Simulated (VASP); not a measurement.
# Si (P6_3/mmc) in VASP: a series of runs, part 2 of 2

VASP 6.6.1. Earlier steps stand in the parts before.

### Step 4. Single point, r2SCAN+rVV10

This run uses another cell than the first one, of 13.61 Å³/atom, 0.989 times its volume.

Input file POSCAR:

```
Si
1.0
    2.6458617110      0.0000000000      0.0000000000
   -1.3229308555      2.2913834566      0.0000000000
    0.0000000000      0.0000000000      4.4907748582
Si
2
Direct
    0.3333333333      0.6666666667      0.2500000000
    0.6666666667      0.3333333333      0.7500000000
```

Input file INCAR.step1:

```
SYSTEM = Si
  ALGO = Normal
  EDIFF = 1E-4
  ENCUT = 520
  GGA = PE
  ISMEAR = -1
  LASPH = .True.
  LCHARG = .False.
  LREAL = .False.
  LWAVE = .True.
  NBANDS = 11
  NELM = 100
  PREC = Accurate
  SIGMA = 0.05
```

Input file INCAR.step2:

```
SYSTEM = Si
  ALGO = Normal
  BPARAM = 11.95
  CPARAM = 0.0093
  EDIFF = 1E-6
  ENCUT = 520
  ISIF = 2
  ISMEAR = -1
  ISTART = 1
  IVDW_NL = 2
  LASPH = .True.
  LCHARG = .False.
  LMIXTAU = .True.
  LREAL = .False.
  LUSE_VDW = .True.
  LWAVE = .False.
  METAGGA = R2SCAN
  NBANDS = 11
  NELM = 100
  PREC = Accurate
  SIGMA = 0.05
```

Input file KPOINTS:

```
k-points
0
Gamma
  15 15 8
  0 0 0
```

Potentials or basis: VASP PAW PBE potentials, release 64 (Si).

On the command line:

```bash
$ cat potpaw_PBE.64/Si/POTCAR > POTCAR
$ cp INCAR.step1 INCAR
$ mpirun -np 1 vasp_std > vasp.out
$ cp INCAR.step2 INCAR
$ mpirun -np 1 vasp_std > vasp.out
```

OUTCAR:

```text
SYSTEM = Si
   BPARAM = 11.95
   EDIFF = 1E-6
   ENCUT = 520
   ISIF = 2
   ISMEAR = -1
   ISTART = 1
   IVDW_NL = 2
   LASPH = .True.
   LREAL = .False.
   METAGGA = R2SCAN
   NELM = 100
   PREC = Accurate

 ion  position               nearest neighbor table
   1  0.333  0.667  0.250-   2 2.72   2 2.72   2 2.72   2 2.72   2 2.72   2 2.72
   2  0.667  0.333  0.750-   1 2.72   1 2.72   1 2.72   1 2.72   1 2.72   1 2.72

  LATTYP: Found a hexagonal cell.
 ALAT       =     2.6458617110
 C/A-ratio  =     1.6972825297

  Lattice vectors:

[... 518 lines left out ...]
      6      10.7211      1.99744
      7      11.4915      0.00032
      8      15.5329      0.00000
      9      16.9638      0.00000
     10      24.9486      0.00000
     11      29.2347      0.00000

 [... further k-points ...]
[... 5 lines left out ...]
  --------------------------------------------------------------------------------------
  -------------------------------------------------------------------------------------
  Total        0.0194979      0.0194979      0.0201741     -0.0000000     -0.0000000      0.0000000
  in kB        1.1473921      1.1473921      1.1871845     -0.0000000     -0.0000000      0.0000000
  external PRESSURE =       1.1606562 kB  Pullay stress =       0.0000000 kB

 VOLUME and BASIS-vectors are now :
 -----------------------------------------------------------------------------
  energy-cutoff  :      520.00
  volume of cell :       27.23
      direct lattice vectors                 reciprocal lattice vectors
     2.645861711  0.000000000  0.000000000     0.377948702  0.218208785  0.000000000
    -1.322930855  2.291383457  0.000000000     0.000000000  0.436417570  0.000000000
     0.000000000  0.000000000  4.490774858     0.000000000  0.000000000  0.222678721

 POSITION                                       TOTAL-FORCE (eV/Angst)
 -----------------------------------------------------------------------------------
     -0.00000      1.52759      1.12269        -0.000000      0.000000      0.000000
      1.32293      0.76379      3.36808         0.000000     -0.000000      0.000000
 -----------------------------------------------------------------------------------
    total drift:                               -0.000000      0.000000     -0.000000

  FREE ENERGIE OF THE ION-ELECTRON SYSTEM (eV)
  ---------------------------------------------------
  free  energy   TOTEN  =       -16.0855971698 eV

  energy  without entropy=      -16.0813642074  energy(sigma->0) =      -16.08348069
```

OUTCAR.step1:

```text
SYSTEM = Si
   EDIFF = 1E-4
   ENCUT = 520
   GGA = PE
   ISMEAR = -1
   LASPH = .True.
   LREAL = .False.
[... 559 lines left out ...]
     -0.00000      1.52759      1.12269        -0.000000      0.000000      0.000000
      1.32293      0.76379      3.36808         0.000000     -0.000000      0.000000
 -----------------------------------------------------------------------------------
    total drift:                               -0.000000      0.000000     -0.000000

  FREE ENERGIE OF THE ION-ELECTRON SYSTEM (eV)
  ---------------------------------------------------
  free  energy   TOTEN  =        -9.8186232494 eV

  energy  without entropy=       -9.8135948604  energy(sigma->0) =       -9.81610905
```

It took 53 s on 1 thread of Intel Xeon 6975P-C (Granite Rapids), shared host; peak memory 0.23 GiB.

Results:

| Property | Result |
| --- | --- |
| Free energy | -16.0856 eV |
| Pressure | 0.1 GPa |
| Band gap on the k mesh | zero (band 4 reaches 21.01 eV, above the bottom of band 5 at 6.92 eV) |

Caveat: the PAW data sets were made with another functional, which shifts forces and pressure a little.

### Step 5. The runs side by side

| level | potentials or basis | cell | gap on the mesh (eV) | pressure (GPa) |
| --- | --- | --- | --- | --- |
| LDA | VASP PAW LDA potentials, release 64 (Si) | a = 2.656, b = 2.656, c = 4.507 Å, angles 90.0, 90.0, 120.0°, 2 atoms | none | 0.1 |
| r2SCAN | VASP PAW PBE potentials, release 64 (Si) | a = 2.650, b = 2.650, c = 4.499 Å, angles 90.0, 90.0, 120.0°, 2 atoms | none | 0.1 |
| r2SCAN+rVV10 | VASP PAW PBE potentials, release 64 (Si) | a = 2.646, b = 2.646, c = 4.491 Å, angles 90.0, 90.0, 120.0°, 2 atoms | none | 0.1 |

Alike in all rows: task single point; no spin polarisation; k mesh 15 × 15 × 8; cutoff (eV) 520; smearing fermi-dirac 0.05 eV.

Caveats: the PAW data sets were made with another functional, which shifts forces and pressure a little (some runs).

Absolute energies hang on the potentials; compare differences alone.
